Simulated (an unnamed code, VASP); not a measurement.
# CaCl2 (Hydrophilite): VASP beside the unnamed code

Aim: how closely do two programs agree when they are given the same cell, functional and k mesh? The cell is taken from a series of runs on this material, whose earlier steps may have relaxed, scaled, displaced or heated it; both programs get it as it stands.

Program: the unnamed code. Level of theory: plane waves, with VASP 6.6.1 beside it; HSE06. Results are calculated unless marked as measured.

**1. Set-up**

The structure is orthorhombic, space group Pnnm (No. 58). Conventional cell: a = 6.240 Å, b = 6.430 Å, c = 4.200 Å, α = 90.00°, β = 90.00°, γ = 90.00°. Nearest to Ca lie 6 Cl at 2.74 Å. Nearest to Cl lie 3 Ca at 2.74 Å. Farther neighbours and most contacts between anions are not listed.

**2. The unnamed code: single point, HSE06**

The unnamed code runs on its default PAW (the set named soft_2) files.

With cell and atoms fixed, the geometry can't cause a difference; cores, projectors, grids and the points listed under the comparison can.

File input.yaml:

```yaml
crystal:
  lattice:
    - [6.24, 0.0, 0.0]
    - [0.0, 6.43, 0.0]
    - [0.0, 0.0, 4.2]
  atoms:
    - { symbol: Ca, position: [0.5, 0.5, 0.5] }
    - { symbol: Ca, position: [0.0, 0.0, 0.0] }
    - { symbol: Cl, position: [0.2119583981, 0.820609643, 0.5] }
    - { symbol: Cl, position: [0.7880416019, 0.179390357, 0.5] }
    - { symbol: Cl, position: [0.7119583981, 0.679390357, 0.0] }
    - { symbol: Cl, position: [0.2880416019, 0.320609643, 0.0] }
kpoints:
  mp_grid: { grid: [3, 2, 3] }
scf:
  occupations: { method: fixed }
hamiltonian:
  xc: hse06
output:
  efg: { quadrupole_moments_barn: { Ca: -0.0408, Cl: -0.08112 } }
```

The run is started by

```bash
$ dft run input.yaml --threads 2 --pin off --max-ram 4096MiB --backend cpu --events-out ev --progress --plain --runs-dir out
```

Numbers of over 12 decimals in the logs are rounded to 6 here.

Output:

```text
Engine: dft, aarch64-unknown-linux-gnu
Pseudopotentials: kind: paw
Pseudopotential: Ca, paw, valence charge 10, recommended cutoff 420 eV (normal), Ca.paw
Pseudopotential: Cl, paw, valence charge 7, recommended cutoff 420 eV (normal), Cl.paw
Functional definition: HSE06
  parameter a = 0.25
  parameter omega = 0.11/bohr
  exchange = pbe_x - a*pbe_x_sr(omega) + a*exact_x_sr(omega)
  correlation = pbe_c
davidson cushion auto → on  (no smearing: the cushion is to keep the highest requested band from converging to the state above it; pin scf.eigensolver.cushion to override)
Crystal: 6 atoms, lattice volume = 168.517 Å³
Basis set: ecut = 420 eV, 3295 PW (Γ)
Bands: 30, of which v1, the nominal top of the filled ones, is band 24 counted from 1 (23 counted from 0)
Symmetry: 8 space group operations
Space group: Pnnm (ITA 58), of the structure as read, at distance tolerance 5.5e-5 Å
k-points: 8 of 18
Non-local potential: Ca, projectors of the file, l = 0: 3, l = 1: 2, l = 2: 2
Non-local potential: Cl, projectors of the file, l = 0: 2, l = 1: 2, l = 2: 2
PAW form: soft (Blöchl's): semilocal exchange-correlation on the pseudo side does not see the compensation charge
PAW frozen core: Ca, regenerated for the run's functional, and the local potential with it (the file was generated under x = pbe(κ = 0.804, μ = 0.219515), c = pbe(β = 0.066725))
PAW frozen core: Cl, regenerated for the run's functional, and the local potential with it (the file was generated under x = pbe(κ = 0.804, μ = 0.219515), c = pbe(β = 0.066725))
PAW one-centre angular grid: Ca, 110 points (default); XC on 64 Gauss nodes
PAW one-centre angular grid: Cl, 110 points (default); XC on 64 Gauss nodes
Initial density: superposition of atomic densities (neutral atoms: chi_scale 0, normalization atom), corrected by the library's trained network
Initial wavefunctions: pseudopotential atomic-orbital guess
Functional: x = pbe(κ = 0.804, μ = 0.219515), c = pbe(β = 0.066725), warm-up for x = pbe(κ = 0.804, μ = 0.219515) + 0.25 (exact − pbe) at short range (hse, ω = 0.207870 Å⁻¹), c = pbe(β = 0.066725); HSE06 as pw.x's `hse` composes it (authors' and Libxc's form: `xc: wpbeh`)
SCF iter   1: F=—  HF=-7966.164117 eV  |F-HF|=—  |Δ(HF+E_count)|=         —  Δρ=7.93e-4  dr2=1.29e-3  ethr=1.77e-3  ⟨swp⟩=2.2  Hψ=1864  notcnv=0
preconditioner: auto → none  [insulator: Δε(μ)=5.391 eV  Ē_g=14.633 eV  n_scr=34 (ndim 8)  ℏωp=19.0 eV  f_vac=0.085]
iter 2 solved again at ethr=1.87e-7 eV; its pass at ethr=2.69e-6 eV (dr2=8.96e-5 eV) is discarded
SCF iter   2: F=-7966.164104 eV  HF=-7966.164028 eV  |F-HF|=7.57e-5  |Δ(HF+E_count)|=   8.90e-5  Δρ=2.94e-4  dr2=8.80e-5  ethr=1.87e-7  ⟨swp⟩=2.6  Hψ=1360  notcnv=0
SCF 1 stopped early in 2 iterations: F = -7966.164104 eV  dr2 = 8.80e-5
  greatest PAW one-centre occupation: 0.995 electrons in one spin orbital (limit 2), on the Ca atom at site 1 (counted from 0), in its partial waves of l = 0
Initial density: handed on by an earlier stage of this run
Initial wavefunctions: those handed on with the density
Functional: x = pbe(κ = 0.804, μ = 0.219515) + 0.25 (exact − pbe) at short range (hse, ω = 0.207870 Å⁻¹), c = pbe(β = 0.066725); HSE06 as pw.x's `hse` composes it (authors' and Libxc's form: `xc: wpbeh`)
Exchange kernel: α = 0.2500, screened, ω = 0.2079 Å⁻¹, Wigner–Seitz truncation, v(0) = 1011.5159 eV·Å³, q-mesh 3×2×3, nearest image of the exchange supercell L = 12.60 Å, pair-density grid 30×32×24, without the augmentation charges, whose exchange is taken in its separable form by FFT convolution over the k-point mesh (sized by the pseudopotential files, 45×45×30 at the most), smooth part of the exact exchange by density-matrix convolution
Frozen-core exchange: fock
SCF iter   1: F=—  HF=-7970.951095 eV  |F-HF|=—  |Δ(HF+E_count)|=         —  Δρ=3.34e-3  dr2=2.52e-2  ethr=1.83e-6  ⟨swp⟩=9.5  Hψ=1480  notcnv=0
preconditioner: auto → none  [insulator: Δε(μ)=6.979 eV  Ē_g=12.701 eV  n_scr=34 (ndim 8)  ℏωp=16.2 eV  f_vac=0.084]
SCF iter   2: F=—  HF=-7970.940548 eV  |F-HF|=—  |Δ(HF+E_count)|=   1.05e-2  Δρ=1.49e-3  dr2=3.02e-3  ethr=1.83e-6  ⟨swp⟩=5.8  Hψ=960  notcnv=0  defer=12
SCF iter   3: F=—  HF=-7970.952280 eV  |F-HF|=—  |Δ(HF+E_count)|=   1.17e-2  Δρ=6.82e-4  dr2=1.01e-3  ethr=1.83e-6  ⟨swp⟩=5.4  Hψ=936  notcnv=0
SCF iter   4: F=—  HF=-7970.951881 eV  |F-HF|=—  |Δ(HF+E_count)|=   3.99e-4  Δρ=1.43e-4  dr2=3.85e-5  ethr=1.83e-6  ⟨swp⟩=4.2  Hψ=682  notcnv=0
SCF iter   5: F=—  HF=-7970.952138 eV  |F-HF|=—  |Δ(HF+E_count)|=   2.57e-4  Δρ=7.29e-5  dr2=1.44e-5  ethr=4.70e-8  ⟨swp⟩=5.8  Hψ=926  notcnv=0  defer=2
SCF iter   6: F=-7970.952133 eV  HF=-7970.952133 eV  |F-HF|=2.17e-7  |Δ(HF+E_count)|=   5.41e-6  Δρ=1.52e-5  dr2=5.19e-7  ethr=2.96e-8  ⟨swp⟩=4.0  Hψ=715  notcnv=0
SCF 2 stopped early in 6 iterations: F = -7970.952133 eV  dr2 = 5.19e-7
  greatest PAW one-centre occupation: 0.996 electrons in one spin orbital (limit 2), on the Ca atom at site 1 (counted from 0), in its partial waves of l = 0
hybrid outer 1: dexx = +1.456e-2 eV, tail = 2.45e-5 eV
Exchange kernel: α = 0.2500, screened, ω = 0.2079 Å⁻¹, Wigner–Seitz truncation, v(0) = 1011.5159 eV·Å³, q-mesh 3×2×3, nearest image of the exchange supercell L = 12.60 Å, pair-density grid 30×32×24, without the augmentation charges, whose exchange is taken in its separable form by FFT convolution over the k-point mesh (sized by the pseudopotential files, 45×45×30 at the most), smooth part of the exact exchange by density-matrix convolution
Frozen-core exchange: fock
SCF iter   1: F=—  HF=-7970.952125 eV  |F-HF|=—  |Δ(HF+E_count)|=         —  Δρ=2.51e-5  dr2=5.35e-7  ethr=2.56e-7  ⟨swp⟩=6.1  Hψ=696  notcnv=0
preconditioner: auto → none  [insulator: Δε(μ)=6.942 eV  Ē_g=12.555 eV  n_scr=34 (ndim 8)  ℏωp=16.2 eV  f_vac=0.090]
SCF iter   2: F=—  HF=-7970.952125 eV  |F-HF|=—  |Δ(HF+E_count)|=   1.62e-7  Δρ=1.24e-5  dr2=1.14e-7  ethr=1.00e-9  ⟨swp⟩=4.6  Hψ=767  notcnv=0  defer=36
SCF iter   3: F=-7970.952125 eV  HF=-7970.952125 eV  |F-HF|=2.35e-9  |Δ(HF+E_count)|=   2.01e-8  Δρ=5.66e-6  dr2=3.05e-8  ethr=2.03e-10  ⟨swp⟩=5.1  Hψ=732  notcnv=0  defer=14
SCF 3 converged in 3 iterations: F = -7970.952125 eV  dr2 = 3.05e-8
hybrid outer 2: dexx = +4.565e-7 eV, tail = 7.48e-8 eV, Δε = 7.86e-4 eV (about 5.20e-5 eV left of the loop's levels)
hybrid SCF converged: 2 outer / 9 inner (+2 warm-up), last move |dexx| = 4.57e-7 eV, tail = 7.48e-8 eV
Stability not checked: this state was not tested for a lower state beside it, because the functional holds exact exchange (a hybrid, or Hartree-Fock), whose exchange loop this test does not read (fock_operator; see scf.lower_state_search)
Free energy (F): -7970.952125 eV
Frozen-core exchange: fock
Harris-Foulkes:  -7970.952125 eV  (|F-HF|=2.35e-9)
Internal energy: -7970.952125 eV  (E = F + TS)
E sigma→0 (E₀):  -7970.952125 eV
Fermi energy:    0.780012 eV
--- Per-component energies (eV) ---
  E_band       = -516.023652
  E_kinetic    = 1202.444720
  E_local      = -2804.924400  (includes V_loc(G=0)·N_el)
  E_nonlocal   = 239.256145
  E_hartree    = 939.156297
  E_xc         = -565.346837
  E_vxc        = -663.117625  (∫ρ·V_xc dr)
  E_exx        = -119.034871  (= α·E_x^exact, valence–valence)
  E_paw        = -4380.220557  (= ΣΔE_a)
  E_vpaw       = -129.926347  (= ΣTr[D̂ρ^β])
  E_aug_tail   = 0.000345  (compensation charges beyond the density's cutoff)
  E_ewald      = -2481.533916
  E_core_change = -0.749051  (= ΣΔE_core)
  E_smearing   = -0.000000  (= −TS)
  E_closure    = -0.000000  (closes the sum)
  Σ components = -7970.952125   (vs F -7970.952125, Δ=0.00e0)
--- PAW observables at the nuclei: V_zz in 10²¹ V/m², potentials from the cell's mean, atoms counted from 1 ---
  atom   1  Ca V_zz =    +0.917954   η = 0.9849   by run symmetry: allowed   C_q = -0.9056 MHz
            electrostatic potential = -2209.827481 V   contact ρ = none
  atom   2  Ca V_zz =    +0.917954   η = 0.9849   by run symmetry: allowed   C_q = -0.9056 MHz
            electrostatic potential = -2209.827481 V   contact ρ = none
  atom   3  Cl V_zz =    -5.012462   η = 0.3768   by run symmetry: allowed   C_q = +9.8318 MHz
            electrostatic potential = -1773.001516 V   contact ρ = none
  atom   4  Cl V_zz =    -5.012462   η = 0.3768   by run symmetry: allowed   C_q = +9.8318 MHz
            electrostatic potential = -1773.001516 V   contact ρ = none
  atom   5  Cl V_zz =    -5.012462   η = 0.3768   by run symmetry: allowed   C_q = +9.8318 MHz
            electrostatic potential = -1773.001516 V   contact ρ = none
  atom   6  Cl V_zz =    -5.012462   η = 0.3768   by run symmetry: allowed   C_q = +9.8318 MHz
            electrostatic potential = -1773.001516 V   contact ρ = none
--- Band table (eV; the first three rows and the last of 8) ---
  k-point 0: bands = [... 20 lower, 0.2951, 0.5789, 0.6208, 0.7800, 7.7216, 7.7760]
  k-point 1: bands = [... 20 lower, -0.2224, 0.2245, 0.2565, 0.3658, 8.7342, 8.7578]
  k-point 2: bands = [... 20 lower, -0.0628, -0.0628, 0.4640, 0.4640, 8.2272, 8.2272]
  k-point 7: bands = [... 20 lower, 0.1783, 0.1783, 0.3641, 0.3641, 8.5503, 8.5503]
  guard bands above this table: 4 of the run's 30 bands. The solve was not asked for them (output.publish_guard_bands: true or output.eigenvalues: true publishes all)
```

Wall time 41 s (2 threads of Arm Neoverse N1, shared host); peak memory 1.5 GiB.

The column dr2 measures how far the density is from self-consistency, as an energy; F and HF (Harris–Foulkes) agree once it is small.

**3. VASP: single point, HSE06**

The same cell, functional and mesh now go to VASP, with its own data sets.

Lines of VASP's logs that name or quote its potential files are left out.

The run reads the wave functions of an earlier VASP run, which isn't shown here.

File INCAR:

```
SYSTEM = CaCl2
PREC = Accurate
ENCUT = 400
EDIFF = 1E-06
NELM = 100
ISMEAR = 0
SIGMA = 0.01
LREAL = .FALSE.
ALGO = Normal
LHFCALC = .TRUE.
AEXX = 0.25
GGA = PE
HFSCREEN = 0.208
LASPH = .TRUE.
NBANDS = 30
PRECFOCK = Fast
LORBIT = 11
LWAVE = .FALSE.
LCHARG = .FALSE.
KPAR = 2
NCORE = 4
ISIF = 2
```

File POSCAR:

```
CaCl2
1.0
    6.2400000000      0.0000000000      0.0000000000
    0.0000000000      6.4300000000      0.0000000000
    0.0000000000      0.0000000000      4.2000000000
Ca Cl
2 4
Direct
    0.5000000000      0.5000000000      0.5000000000
    0.0000000000      0.0000000000      0.0000000000
    0.2119583981      0.8206096430      0.5000000000
    0.7880416019      0.1793903570      0.5000000000
    0.7119583981      0.6793903570      0.0000000000
    0.2880416019      0.3206096430      0.0000000000
```

File KPOINTS:

```
Automatic mesh
0
Gamma
3 2 3
0 0 0
```

PAW data sets: Ca_sv and Cl (PBE family, release 64).

The run is started by

```bash
$ mpirun -np 8 vasp_std
```

Output:

```text
[banner, memory and clock lines left out]
running    8 mpi-ranks, on    1 nodes
 distrk:  each k-point on    4 cores,    2 groups
 distr:  one band on    4 cores,    1 groups

 POSCAR found type information on POSCAR CaCl
 POSCAR found :  2 types and       6 ions
 LDA part: xc-table for (Slater+PW92), standard interpolation
 found WAVECAR, reading the header
 POSCAR, INCAR and KPOINTS ok, starting setup
 FFT: planning ... GRIDC
 FFT: planning ... GRID_SOFT
 FFT: planning ... GRID
 reading WAVECAR
 the WAVECAR file was read successfully
 initial charge from wavefunction
 entering main loop
       N       E                     dE             d eps       ncg     rms          rms(c)
DAV:   1    -0.294437278088E+02   -0.29444E+02   -0.76792E-01   550   0.499E+00    0.105E+00
DAV:   2    -0.294522135822E+02   -0.84858E-02   -0.41431E-02   648   0.125E+00    0.577E-01
DAV:   3    -0.294489799954E+02    0.32336E-02   -0.40487E-03   578   0.448E-01    0.365E-01
DAV:   4    -0.294480607272E+02    0.91927E-03   -0.19457E-03   668   0.242E-01    0.233E-01
DAV:   5    -0.294478366003E+02    0.22413E-03   -0.52493E-04   802   0.111E-01    0.136E-01
DAV:   6    -0.294477569874E+02    0.79613E-04   -0.96774E-05   746   0.474E-02    0.756E-02
DAV:   7    -0.294477278178E+02    0.29170E-04   -0.25624E-05   610   0.254E-02    0.404E-02
DAV:   8    -0.294477181359E+02    0.96818E-05   -0.10176E-05   610   0.155E-02    0.227E-02
DAV:   9    -0.294477151133E+02    0.30226E-05   -0.30800E-06   530   0.102E-02    0.129E-02
DAV:  10    -0.294477142499E+02    0.86338E-06   -0.97506E-07   384   0.632E-03
   1 F= -.29447714E+02 E0= -.29447714E+02  d E =-.162319E-32
```

From OUTCAR (step 3):

```text
ion  position               nearest neighbor table
   1  0.500  0.500  0.500-   3 2.74   4 2.74   5 2.74   6 2.74   5 2.74   6 2.74
   2  0.000  0.000  0.000-   5 2.74   6 2.74   3 2.74   4 2.74   3 2.74   4 2.74
   3  0.212  0.821  0.500-   1 2.74   2 2.74   2 2.74
   4  0.788  0.179  0.500-   1 2.74   2 2.74   2 2.74
   5  0.712  0.679  0.000-   2 2.74   1 2.74   1 2.74
   6  0.288  0.321  0.000-   2 2.74   1 2.74   1 2.74

  LATTYP: Found a simple orthorhombic cell.
 ALAT       =     4.2000000000
 B/A-ratio  =     1.4857142857
 C/A-ratio  =     1.5309523810

 Subroutine GETGRP returns: Found  8 space group operations
 (whereof  4 operations were pure point group operations)

The static configuration has the point symmetry C_2h.
 The point group associated with its full space group is D_2h.

 Found      8 irreducible k-points:

   k-points           NKPTS =      8   k-points in BZ     NKDIM =     18   number of bands    NBANDS=     30

   dimension x,y,z NGX =    42 NGY =   42 NGZ =   28
   dimension x,y,z NGXF=    84 NGYF=   84 NGZF=   56

   ENCUT  =  400.0 eV  29.40 Ry    5.42 a.u.  10.18 10.49  6.85*2*pi/ulx,y,z

   NELECT =      48.0000    total number of electrons

 k-points in reciprocal lattice and weights: Automatic mesh
   0.00000000  0.00000000  0.00000000       0.056
   0.33333333  0.00000000  0.00000000       0.111
   0.00000000  0.50000000  0.00000000       0.056
   0.33333333  0.50000000  0.00000000       0.111
   0.00000000  0.00000000  0.33333333       0.111
   0.33333333  0.00000000  0.33333333       0.222
   0.00000000  0.50000000  0.33333333       0.111
   0.33333333  0.50000000  0.33333333       0.222

  exchange ACFDT corr.  =         0.00000000  see jH, gK, PRB 81, 115126

 average (electrostatic) potential at core
       1 -42.8387       2 -42.8387       3 -89.7700       4 -89.7700       5 -89.7700
       6 -89.7700

 E-fermi :  -1.3410

 k-point     1 :       0.0000    0.0000    0.0000
  band No.  band energies     occupation
    ...
     20      -2.6519      2.00000
     21      -1.8990      2.00000
     22      -1.6181      2.00000
     23      -1.5760      2.00000
     24      -1.4231      2.00000
     25       5.5188      0.00000
     26       5.5869      0.00000
     27       6.3402      0.00000
     28       6.6942      0.00000
     29       6.8263      0.00000
    ...

 k-point     2 :       0.3333    0.0000    0.0000
  band No.  band energies     occupation
    ...
     20      -2.4223      2.00000
     21      -2.1983      2.00000
     22      -2.0702      2.00000
     23      -1.7229      2.00000
     24      -1.5482      2.00000
     25       5.9118      0.00000
     26       6.0230      0.00000
     27       6.7742      0.00000
     28       6.8965      0.00000
     29       7.0268      0.00000
    ...

 k-point     3 :       0.0000    0.5000    0.0000
  band No.  band energies     occupation
    ...
     20      -2.5845      2.00000
     21      -2.2578      2.00000
     22      -2.2578      2.00000
     23      -1.7376      2.00000
     24      -1.7376      2.00000
     25       6.0393      0.00000
     26       6.0393      0.00000
     27       6.9966      0.00000
     28       6.9966      0.00000
     29       7.0972      0.00000
    ...

  Total        1.0665942      0.9499997      0.7328860     -0.0000000      0.0000000      0.0000000
  in kB       10.1406302      9.0321098      6.9679039     -0.0000000      0.0000000      0.0000000
  external PRESSURE =       8.7135480 kB  Pullay stress =       0.0000000 kB

  energy-cutoff  :      400.00
  volume of cell :      168.52
      direct lattice vectors                 reciprocal lattice vectors
     6.240000000  0.000000000  0.000000000     0.160256410  0.000000000  0.000000000
     0.000000000  6.430000000  0.000000000     0.000000000  0.155520995  0.000000000
     0.000000000  0.000000000  4.200000000     0.000000000  0.000000000  0.238095238

 POSITION                                       TOTAL-FORCE (eV/Angst)
 -----------------------------------------------------------------------------------
      3.12000      3.21500      2.10000         0.000000     -0.000000      0.000000
      0.00000      0.00000      0.00000         0.000000     -0.000000      0.000000
      1.32262      5.27652      2.10000         0.037757     -0.017827      0.000000
      4.91738      1.15348      2.10000        -0.037757      0.017827     -0.000000
      4.44262      4.36848      0.00000         0.037757      0.017827      0.000000
      1.79738      2.06152      0.00000        -0.037757     -0.017827      0.000000
 -----------------------------------------------------------------------------------
    total drift:                               -0.000001      0.000000     -0.000000

  FREE ENERGIE OF THE ION-ELECTRON SYSTEM (eV)
  ---------------------------------------------------
  free  energy   TOTEN  =       -29.4477142499 eV

  energy  without entropy=      -29.4477142499  energy(sigma->0) =      -29.44771425

 total charge
# of ion       s       p       d       tot
------------------------------------------
    1        2.023   5.861   0.177   8.060
    2        2.023   5.861   0.177   8.060
    3        1.583   3.613   0.000   5.196
    4        1.583   3.613   0.000   5.196
    5        1.583   3.613   0.000   5.196
    6        1.583   3.613   0.000   5.196
--------------------------------------------------
tot         10.379  26.173   0.353  36.905

[... 3 further parts left out ...]
```

The k-mesh is coarse for exact exchange; levels may shift by about 0.1 eV on a finer one.

**4. Side by side**

Known differences besides the potentials themselves: exact exchange at q = 0 is treated differently, which shows on coarse meshes; VASP keeps PBE cores, the unnamed code makes them for the functional; fixed occupations in the unnamed code, narrow Gaussian smearing in VASP; the cutoff is 420 eV in the unnamed code and 400 eV in VASP; VASP takes a coarser grid for exact exchange (PRECFOCK = Fast). Total energies have different zeros and are not compared.

Compared:

```tsv
quantity	unnamed code	VASP	difference
gap on the k mesh (eV)	6.942	6.942	0.000
```

A gap on the mesh is an upper bound, since the band edges may lie between its points.

**5. Summary of results**

- difference in gap on the k mesh (single point, HSE06): -3.2e-4 eV

In words: The difference in gap on the k mesh is -3.2e-4 eV (single point, HSE06), within the 0.08 eV picked in this series as the mark of a large difference. How closely two codes agree says nothing of how well the functional describes the real material.

[Lines on the potential files, build, host, timing and source positions are cut from VASP's logs without a mark.]

[Logs are printed without paths, hosts, clocks, repeated set-up lines and the standing remarks that a program may print on its own settings, such as how far it seeks lower states.]

[Hosts, paths, dates, database ids (printed as entryN), source tags and the programs' standing remarks are cut or masked in the printed files.]

[VASP runs that did not converge can be left out without a line of their own.]
